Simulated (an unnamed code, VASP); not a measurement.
## Cross-check of BN between VASP and the unnamed code

Aim: how closely do two programs agree when they are given the same cell, functional and k mesh?

Main program and level: unnamed code; plane waves, with VASP 6.6.1 beside it; relaxation of cell and atoms at LDA and zone-centre phonons at LDA.

### Step 1. Set-up

Symmetry: Fmm2, No. 42, orthorhombic system. The conventional cell has a = 2.493 Å, b = 6.494 Å, c = 4.312 Å, α = 90.00°, β = 90.00°, γ = 90.00°. N has 3 B at 1.44 Å nearest. B has 3 N at 1.44 Å nearest. Farther neighbours and most contacts between anions are not listed.

Structure file:

```cif
data_structure
_symmetry_space_group_name_H-M 'Fmm2'
_symmetry_Int_Tables_number 42
_cell_length_a 2.4935
_cell_length_b 6.4941
_cell_length_c 4.3115
_cell_angle_alpha 90.000
_cell_angle_beta 90.000
_cell_angle_gamma 90.000
_cell_volume 69.82
loop_
_atom_site_label
_atom_site_type_symbol
_atom_site_symmetry_multiplicity
_atom_site_Wyckoff_symbol
_atom_site_fract_x
_atom_site_fract_y
_atom_site_fract_z
_atom_site_occupancy
N1 N 4 a 0.50000 0.00000 0.16656 1
B1 B 4 a 0.50000 0.00000 0.50014 1
```

### Step 2. VASP: relaxation of cell and atoms, LDA

The relaxed volume is the usual yardstick between codes: its relative difference is about their pressure difference at one cell divided by the bulk modulus.

Lines of VASP's logs that name or quote its potential files are left out.

INCAR

```
SYSTEM = BN
PREC = Accurate
ENCUT = 520
EDIFF = 1E-08
NELM = 100
ISMEAR = 0
SIGMA = 0.01
LREAL = .FALSE.
ALGO = Normal
GGA = CA
NBANDS = 10
LWAVE = .FALSE.
LCHARG = .FALSE.
KPAR = 2
IBRION = 2
NSW = 60
ISIF = 3
EDIFFG = -0.001
```

POSCAR

```
BN
1.0
    0.0000000000      3.2470306455      2.1557613033
    1.2467312529      0.0000000000      2.1557613033
    1.2467312529      3.2470306455      0.0000000000
N B
1 1
Direct
    0.6665635120      0.6665635120      0.3334364880
    0.0001364780      0.0001364780      0.9998635220
```

KPOINTS

```
Automatic mesh
0
Gamma
12 12 12
0 0 0
```

PAW data sets: N and B (PBE family, release 64).

On the command line:

```console
$ mpirun -np 2 vasp_std
```

Numbers of over 12 decimals in the logs are rounded to 6 here.

The log of the run:

```text
[banner, memory and clock lines left out]
running    2 mpi-ranks, on    1 nodes
 distrk:  each k-point on    1 cores,    2 groups
 distr:  one band on    1 cores,    1 groups

 POSCAR found type information on POSCAR N B
 POSCAR found :  2 types and       2 ions
|                                                                             |
|               ----> ADVICE to this user running VASP <----                  |
|                                                                             |
|     You enforced a specific xc type in the INCAR file but a different       |
|     [... a line on the potential file left out ...]
|     I HOPE YOU KNOW WHAT YOU ARE DOING!                                     |
|                                                                             |

 LDA part: xc-table for (Slater(with rela. corr.)+CA(PZ))
 , standard interpolation
 POSCAR, INCAR and KPOINTS ok, starting setup
 FFT: planning ... GRIDC
 FFT: planning ... GRID_SOFT
 FFT: planning ... GRID
 WAVECAR not read
 entering main loop
       N       E                     dE             d eps       ncg     rms          rms(c)
DAV:   1     0.111796016494E+02    0.11180E+02   -0.47104E+03  5744   0.755E+02
DAV:   2    -0.203111255696E+02   -0.31491E+02   -0.30105E+02  6768   0.167E+02
DAV:   3    -0.210408166973E+02   -0.72969E+00   -0.72863E+00  6742   0.241E+01
DAV:   4    -0.210427825633E+02   -0.19659E-02   -0.19658E-02  6356   0.135E+00
DAV:   5    -0.210427893564E+02   -0.67931E-05   -0.67931E-05  6606   0.724E-02    0.790E+00
DAV:   6    -0.194059840550E+02    0.16368E+01   -0.54514E+00  6382   0.138E+01    0.364E+00
DAV:   7    -0.192199374734E+02    0.18605E+00   -0.25209E-01  6334   0.389E+00    0.217E+00
DAV:   8    -0.191681554654E+02    0.51782E-01   -0.12935E-01  6296   0.228E+00    0.267E-01
DAV:   9    -0.191678137055E+02    0.34176E-03   -0.22331E-03  6198   0.429E-01    0.138E-01
DAV:  10    -0.191677901499E+02    0.23556E-04   -0.17606E-04  6518   0.124E-01    0.221E-02
DAV:  11    -0.191677923162E+02   -0.21664E-05   -0.72528E-06  6402   0.197E-02    0.140E-02
DAV:  12    -0.191677919633E+02    0.35291E-06   -0.20372E-06  6360   0.980E-03    0.413E-04
DAV:  13    -0.191677919726E+02   -0.92475E-08   -0.55334E-08  6354   0.244E-03
   1 F= -.19167792E+02 E0= -.19167792E+02  d E =-.191678E+02
[... from here on, the cycles between the ionic steps are left out ...]
   2 F= -.19167795E+02 E0= -.19167795E+02  d E =-.289185E-05
   3 F= -.19167795E+02 E0= -.19167795E+02  d E =-.312186E-05
   4 F= -.19167798E+02 E0= -.19167798E+02  d E =-.330783E-05
   5 F= -.19167807E+02 E0= -.19167807E+02  d E =-.117811E-04
   6 F= -.19167817E+02 E0= -.19167817E+02  d E =-.222738E-04
   7 F= -.19167813E+02 E0= -.19167813E+02  d E =-.178683E-04
   8 F= -.19167820E+02 E0= -.19167820E+02  d E =-.245542E-04
   9 F= -.19167816E+02 E0= -.19167816E+02  d E =0.391031E-05
  10 F= -.19167820E+02 E0= -.19167820E+02  d E =-.664224E-06
  11 F= -.19167820E+02 E0= -.19167820E+02  d E =0.469489E-06
 trial-energy change:    0.000000  1 .order    0.000000   -0.000001    0.000002
 step:   0.3757(harm=  0.3757)  dis= 0.00000  next Energy=   -19.167820 (dE=-0.167E-06)
 bond charge predicted
       N       E                     dE             d eps       ncg     rms          rms(c)
DAV:   1    -0.191678213492E+02   -0.15056E-05   -0.40087E-05  6064   0.514E-02    0.533E-03
DAV:   2    -0.191678206643E+02    0.68492E-06   -0.18795E-06  6478   0.107E-02    0.239E-03
DAV:   3    -0.191678204926E+02    0.17167E-06   -0.27510E-07  6466   0.409E-03    0.815E-04
DAV:   4    -0.191678204717E+02    0.20896E-07   -0.51534E-08  6288   0.183E-03    0.184E-04
DAV:   5    -0.191678204715E+02    0.16917E-09   -0.24373E-09  2996   0.444E-04
  12 F= -.19167820E+02 E0= -.19167820E+02  d E =-.158642E-06
 curvature:  -0.30 expect dE=-0.601E-08 dE for cont linesearch -0.262E-12
 trial: gam= 0.00972 g(F)=  0.286E-09 g(S)=  0.198E-07 ort = 0.111E-08 (trialstep = 0.961E+00)
 search vector abs. value=  0.203E-07
 reached required accuracy - stopping structural energy minimisation
```

From OUTCAR (step 2):

```text
ion  position               nearest neighbor table
   1  0.667  0.667  0.333-   2 1.44   2 1.44   2 1.44
   2  0.000  0.000  1.000-   1 1.44   1 1.44   1 1.44

  LATTYP: Found a face centered orthorhombic cell.
 ALAT       =     2.4934625058
 B/A-ratio  =     1.7291307154
 C/A-ratio  =     2.6044351082

 Subroutine GETGRP returns: Found  4 space group operations
 (whereof  4 operations were pure point group operations)

The static configuration has the point symmetry C_2v.

 Found    280 irreducible k-points:

   k-points           NKPTS =    280   k-points in BZ     NKDIM =    280   number of bands    NBANDS=     10

   dimension x,y,z NGX =    30 NGY =   20 NGZ =   28
   dimension x,y,z NGXF=    60 NGYF=   40 NGZF=   56

   ENCUT  =  520.0 eV  38.22 Ry    6.18 a.u.   7.25  4.63  6.47*2*pi/ulx,y,z

   NELECT =       8.0000    total number of electrons

 k-points in reciprocal lattice and weights: Automatic mesh
   0.00000000  0.00000000  0.00000000       0.001
   0.08333333  0.00000000  0.00000000       0.005
   0.16666667  0.00000000  0.00000000       0.005
   0.25000000  0.00000000 -0.00000000       0.005
   0.33333333  0.00000000  0.00000000       0.005
   0.41666667  0.00000000  0.00000000       0.005
   0.50000000  0.00000000 -0.00000000       0.002
   0.08333333  0.08333333  0.00000000       0.001
   0.16666667  0.08333333  0.00000000       0.005
[...]
-0.08333333  0.41666667  0.50000000       0.001
   0.00000000  0.50000000  0.50000000       0.001

 average (electrostatic) potential at core
       1 -64.6365       2 -28.7160

 E-fermi :   2.5363

 k-point     1 :       0.0000    0.0000    0.0000
  band No.  band energies     occupation
      1     -15.4864      2.00000
      2      -1.8879      2.00000
      3       0.9134      2.00000
      4       0.9169      2.00000
      5       7.2571      0.00000
      6      13.8187      0.00000
      7      13.9395      0.00000
      8      15.4188      0.00000
      9      17.3783      0.00000
    ...

 k-point     2 :       0.0833    0.0000    0.0000
  band No.  band energies     occupation
      1     -15.3429      2.00000
      2      -1.7729      2.00000
      3       0.3615      2.00000
      4       0.6509      2.00000
      5       7.5888      0.00000
      6      13.8288      0.00000
      7      14.4530      0.00000
      8      14.9068      0.00000
      9      17.8263      0.00000
    ...

 k-point     3 :       0.1667    0.0000    0.0000
  band No.  band energies     occupation
      1     -14.9210      2.00000
      2      -1.4418      2.00000
      3      -1.0154      2.00000
      4       0.0102      2.00000
      5       8.4560      0.00000
      6      13.5306      0.00000
      7      13.7058      0.00000
      8      16.0758      0.00000
      9      18.9065      0.00000
    ...

  Total       -0.0007297      0.0000392     -0.0005351      0.0000000      0.0000000      0.0000000
  in kB       -0.0667031      0.0035816     -0.0489146      0.0000000      0.0000000      0.0000000
  external PRESSURE =      -0.0373454 kB  Pullay stress =       0.0000000 kB

  energy-cutoff  :      520.00
  volume of cell :       17.53
      direct lattice vectors                 reciprocal lattice vectors
     0.000000000  3.260280225  2.155970026    -0.401027981  0.153361050  0.231914170
     1.246795793  0.000000000  2.155970026     0.401027981 -0.153361050  0.231914170
     1.246795793  3.260280225  0.000000000     0.401027981  0.153361050 -0.231914170

 POSITION                                       TOTAL-FORCE (eV/Angst)
 -----------------------------------------------------------------------------------
      1.24680      3.26028      2.87420         0.000000      0.000000     -0.000054
      1.24680      3.26028      0.00057        -0.000000      0.000000      0.000054
 -----------------------------------------------------------------------------------
    total drift:                                0.000002      0.000012     -0.000061

  FREE ENERGIE OF THE ION-ELECTRON SYSTEM (eV)
  ---------------------------------------------------
  free  energy   TOTEN  =       -19.1678204715 eV

  energy  without entropy=      -19.1678204715  energy(sigma->0) =      -19.16782047

 reached required accuracy - stopping structural energy minimisation

[... 3 further parts left out ...]
```

CONTCAR:

```
BN
   1.00000000000000
     0.0000000000000000    3.2602802247232887    2.1559700259319756
     1.2467957930878577    0.0000000000000000    2.1559700259319756
     1.2467957930878577    3.2602802247232887    0.0000000000000000
  N               B
     1     1
Direct
     0.6665671305658472    0.6665671305658472    0.3334328694341527
     0.0001328594341577    0.0001328594341577    0.9998671405658421
```

### Step 3. The unnamed code: relaxation of cell and atoms, LDA

The unnamed code runs on its default PAW (the set named soft_2) files.

The same cell, functional (in two slightly different forms), mesh and smearing now go to the unnamed code, which takes its cutoff from its data sets.

input.yaml

```yaml
crystal:
  lattice:
    - [0.0, 3.2470306455, 2.1557613033]
    - [1.2467312529, 0.0, 2.1557613033]
    - [1.2467312529, 3.2470306455, 0.0]
  atoms:
    - { symbol: "N", position: [0.666563512, 0.666563512, 0.333436488] }
    - { symbol: B, position: [0.000136478, 0.000136478, 0.999863522] }
hamiltonian:
  xc: lda
  pseudopotentials: { kind: paw }
kpoints:
  mp_grid: { grid: [12, 12, 12] }
scf:
  occupations: { method: gaussian, width: 0.01 }
relax:
  f_tol: 0.01
  max_steps: 60
  cell: { stress_tol: 0.05 }
output:
  forces: true
  stress: true
```

On the command line:

```console
$ dft run input.yaml --threads 4 --pin off --max-ram 9216MiB --backend cpu --events-out ev --progress --plain --runs-dir out
```

The log of the run:

```text
Engine: dft, aarch64-unknown-linux-gnu
Pseudopotentials: kind: paw
Pseudopotential: N, paw, valence charge 5, recommended cutoff 420 eV (normal), N.paw
Pseudopotential: B, paw, valence charge 3, recommended cutoff 420 eV (normal), B.paw
Functional definition: SPW92
  exchange = slater_x
  correlation = pw_c
Crystal: 2 atoms, lattice volume = 17.454 Å³
Basis set: ecut = 420 eV, 337 PW (Γ)
Bands: 8, of which v1, the nominal top of the filled ones, is band 4 counted from 1 (3 counted from 0)
Symmetry: 4 space group operations
Space group: Fmm2 (ITA 42), of the structure as read, at distance tolerance 2.6e-5 Å
k-points: 280 of 1728 (time reversal used)
Non-local potential: N, projectors of the file, l = 0: 2, l = 1: 2, l = 2: 1
Non-local potential: B, projectors of the file, l = 0: 2, l = 1: 2, l = 2: 1
PAW form: soft (Blöchl's): semilocal exchange-correlation on the pseudo side does not see the compensation charge
PAW frozen core: N, regenerated for the run's functional, and the local potential with it (the file was generated under x = pbe(κ = 0.804, μ = 0.219515), c = pbe(β = 0.066725))
PAW frozen core: B, regenerated for the run's functional, and the local potential with it (the file was generated under x = pbe(κ = 0.804, μ = 0.219515), c = pbe(β = 0.066725))
PAW one-centre angular grid: N, 110 points (default); XC on 64 Gauss nodes
PAW one-centre angular grid: B, 110 points (default); XC on 64 Gauss nodes
Initial density: superposition of atomic densities (neutral atoms: chi_scale 0, normalization atom), corrected by the library's trained network
Initial wavefunctions: pseudopotential atomic-orbital guess
Functional: x = slater, c = lda
SCF iter   1: F=—  HF=-526.346214 eV  |F-HF|=—  |Δ(HF+E_count)|=         —  Δρ=8.80e-3  dr2=1.23e-2  ethr=1.77e-3  ⟨swp⟩=4.9  Hψ=15098  notcnv=0
preconditioner: auto → none  [insulator: Δε(μ)=3.222 eV  Ē_g=18.534 eV  σ=0.010 eV  W_gap=1.00  n_scr=2 (ndim 8)  ℏωp=25.1 eV  f_vac=0.000  D(μ)=0.00/eV (n_scr^D=0)  ε∞_Penn≈2.8]
SCF iter   2: F=—  HF=-526.343514 eV  |F-HF|=—  |Δ(HF+E_count)|=   2.70e-3  Δρ=4.19e-3  dr2=1.38e-3  ethr=1.54e-4  ⟨swp⟩=2.3  Hψ=5822  notcnv=0
SCF iter   3: F=—  HF=-526.343124 eV  |F-HF|=—  |Δ(HF+E_count)|=   3.90e-4  Δρ=1.59e-3  dr2=1.86e-4  ethr=1.73e-5  ⟨swp⟩=2.2  Hψ=4209  notcnv=0
SCF iter   4: F=—  HF=-526.343086 eV  |F-HF|=—  |Δ(HF+E_count)|=   3.82e-5  Δρ=2.58e-4  dr2=5.59e-6  ethr=2.32e-6  ⟨swp⟩=1.0  Hψ=2242  notcnv=0
SCF iter   5: F=—  HF=-526.343086 eV  |F-HF|=—  |Δ(HF+E_count)|=   2.70e-7  Δρ=2.81e-5  dr2=6.37e-8  ethr=6.99e-8  ⟨swp⟩=2.1  Hψ=3267  notcnv=0
SCF iter   6: F=-526.343086 eV  HF=-526.343086 eV  |F-HF|=2.18e-9  |Δ(HF+E_count)|=   1.02e-8  Δρ=8.75e-6  dr2=4.05e-9  ethr=7.97e-10  ⟨swp⟩=2.0  Hψ=7692  notcnv=0
SCF 1 converged in 6 iterations: F = -526.343086 eV  dr2 = 4.05e-9
  greatest PAW one-centre occupation: 0.793 electrons in one spin orbital (limit 2), on the N atom at site 0 (counted from 0), in its partial waves of l = 0
relax step   1: F+E_penalty+E_count = -526.34308572 eV  Δ(F+E_penalty+E_count) = +0.000e0 eV  max|allowed force component| = 3.534e-4 eV/Å  Δτ_max = 0.0000 Å  P = -0.829 GPa  Ω = 17.454 Å³  (6 SCF iters, dr2 threshold 1.00e-7 eV, accepted)
[...]
relax step   2: F+E_penalty+E_count = -526.34304183 eV  Δ(F+E_penalty+E_count) = +4.389e-5 eV  max|allowed force component| = 1.044e-3 eV/Å  Δτ_max = 0.0000 Å  P = -0.316 GPa  Ω = 17.503 Å³  energy of the carried Pulay correction = -2.825e-4 eV  (3 SCF iters, dr2 threshold 2.00e-7 eV, accepted)
[...]
relax step   3: F+E_penalty+E_count = -526.34298439 eV  Δ(F+E_penalty+E_count) = +5.745e-5 eV  max|allowed force component| = 1.036e-3 eV/Å  Δτ_max = 0.0000 Å  P = +0.001 GPa  Ω = 17.517 Å³  energy of the carried Pulay correction = -3.728e-4 eV  (4 SCF iters, dr2 threshold 2.00e-7 eV, accepted)
[...]
relax step   4: F+E_penalty+E_count = -526.34336226 eV  Δ(F+E_penalty+E_count) = -3.779e-4 eV  max|allowed force component| = 1.028e-3 eV/Å  Δτ_max = 0.0000 Å  P = +0.031 GPa  Ω = 17.517 Å³  stress off target by 8.40e-2 GPa  SCF on the basis re-selected at this cell (its energy is not comparable with the rows above)  (4 SCF iters)
[...]
relax step   5: F+E_penalty+E_count = -526.34320493 eV  Δ(F+E_penalty+E_count) = +1.573e-4 eV  max|allowed force component| = 5.066e-4 eV/Å  Δτ_max = 0.0000 Å  P = +0.014 GPa  Ω = 17.548 Å³  energy of the carried Pulay correction = -1.668e-4 eV  (4 SCF iters, dr2 threshold 1.76e-8 eV, accepted)
[...]
relax step   6: F+E_penalty+E_count = -526.34337979 eV  Δ(F+E_penalty+E_count) = -1.749e-4 eV  max|allowed force component| = 5.327e-4 eV/Å  Δτ_max = 0.0000 Å  P = +0.021 GPa  Ω = 17.548 Å³  stress off target by 3.26e-2 GPa  SCF on the basis re-selected at this cell (its energy is not comparable with the rows above)  (4 SCF iters)
basis re-selected at this cell: Δ(F+E_penalty+E_count) = -1.749e-4 eV, ΔP = +0.007 GPa vs the last step (what re-selecting the basis moved, of the pressure what is left beyond the Pulay correction that the steps carried, after the strain that the cell walked since its last selection, with what the two solves' SCF thresholds leave and, on support functions, any second-order correction that the steps lacked; it is no m [...]
SCF converged after 4 iterations
Free energy (F): -526.343380 eV
Harris-Foulkes:  -526.343380 eV  (|F-HF|=1.72e-11)
Internal energy: -526.343380 eV  (E = F + TS)
E sigma→0 (E₀):  -526.343380 eV
Fermi energy:    6.574633 eV
--- Per-component energies (eV) ---
  E_band       = -19.083238
  E_kinetic    = 183.785814
  E_local      = -341.988148  (includes V_loc(G=0)·N_el)
  E_nonlocal   = 60.061603
  E_hartree    = 108.674894
  E_xc         = -91.256095
  E_vxc        = -113.802743  (∫ρ·V_xc dr)
  E_paw        = -191.857564  (= ΣΔE_a)
  E_vpaw       = -24.489677  (= ΣTr[D̂ρ^β])
  E_aug_tail   = 0.000092  (compensation charges beyond the density's cutoff)
  E_ewald      = -253.889854
  E_core_change = 0.125878  (= ΣΔE_core)
  E_smearing   = -0.000000  (= −TS)
  E_closure    = 0.000000  (closes the sum)
  Σ components = -526.343380   (vs F -526.343380, Δ=0.00e0)
--- Forces (eV/Å), atoms counted from 1 ---
  atom   1  N      0.00000000     0.00000000     0.00053268
  atom   2  B      0.00000000     0.00000000    -0.00053264
  max |Σ_I F_I| component: 4.46e-8 eV/Å
--- Stress (GPa, compression-positive) ---
        0.010129       0.000000       0.000000
        0.000000       0.032590       0.000000
        0.000000       0.000000       0.019391
  P = ⅓ Tr σ = 0.0207 GPa (0.207 kbar)
--- Relaxed structure (4 steps of the walk, 4 accepted, 2 SCFs on fresh bases) ---
  F+E_penalty+E_count = -526.34337979 eV   max|allowed force component| = 5.327e-4 eV/Å   (the final SCF, on the basis selected at the relaxed cell)
  cell:  # Å, volume = 17.5485 Å³
    - [0.0, 3.272647, 2.153243]
    - [1.245136, 0.0, 2.153243]
    - [1.245136, 3.272647, 0.0]
  atoms:
    - { symbol: N, position: [0.666571, 0.666571, 0.333429] }
    - { symbol: B, position: [0.00012919, 0.00012919, 0.999871] }
```

Run time: 8.4 s. Hardware: 4 threads of Arm Neoverse V1, shared host; peak memory 0.37 GiB.

### Step 4. Comparison

Known differences besides the PAW data sets themselves: the two LDA forms differ slightly; both relaxations stop at a tolerance, which leaves soft axes loose, and VASP keeps its plane-wave basis; the cutoff is 420 eV in the unnamed code and 520 eV in VASP; the unnamed code makes its cores anew for this functional, VASP keeps those of its PBE data sets; the unnamed code adds a Pulay correction to the stress that steers its cell, VASP none. Total energies have different zeros and are not compared.

Both answers:

```
                                         quantity  unnamed  VASP  difference
                                      volume (Å³)   17.55  17.53     +0.12 %
edge a after relaxation, in the typed setting (Å)   3.917  3.909     +0.23 %
edge b after relaxation, in the typed setting (Å)   2.487  2.490     -0.13 %
edge c after relaxation, in the typed setting (Å)   3.502  3.490     +0.32 %
```

The walks stopped with 0.02 GPa left in the unnamed code and 0.00 GPa in VASP; each walk ends within a tolerance, so the volume difference is uncertain by about these residues over the bulk modulus, most in soft cells.

(Part 1 of 2 ends here.)

[Lines on the potential files, build, host, timing and source positions are cut from VASP's logs without a mark.]

[Logs are printed without paths, hosts, clocks, repeated set-up lines and the standing remarks that a program may print on its own settings, such as how far it seeks lower states.]

[Hosts, paths, dates, database ids (printed as entryN), source tags and the programs' standing remarks are cut or masked in the printed files.]
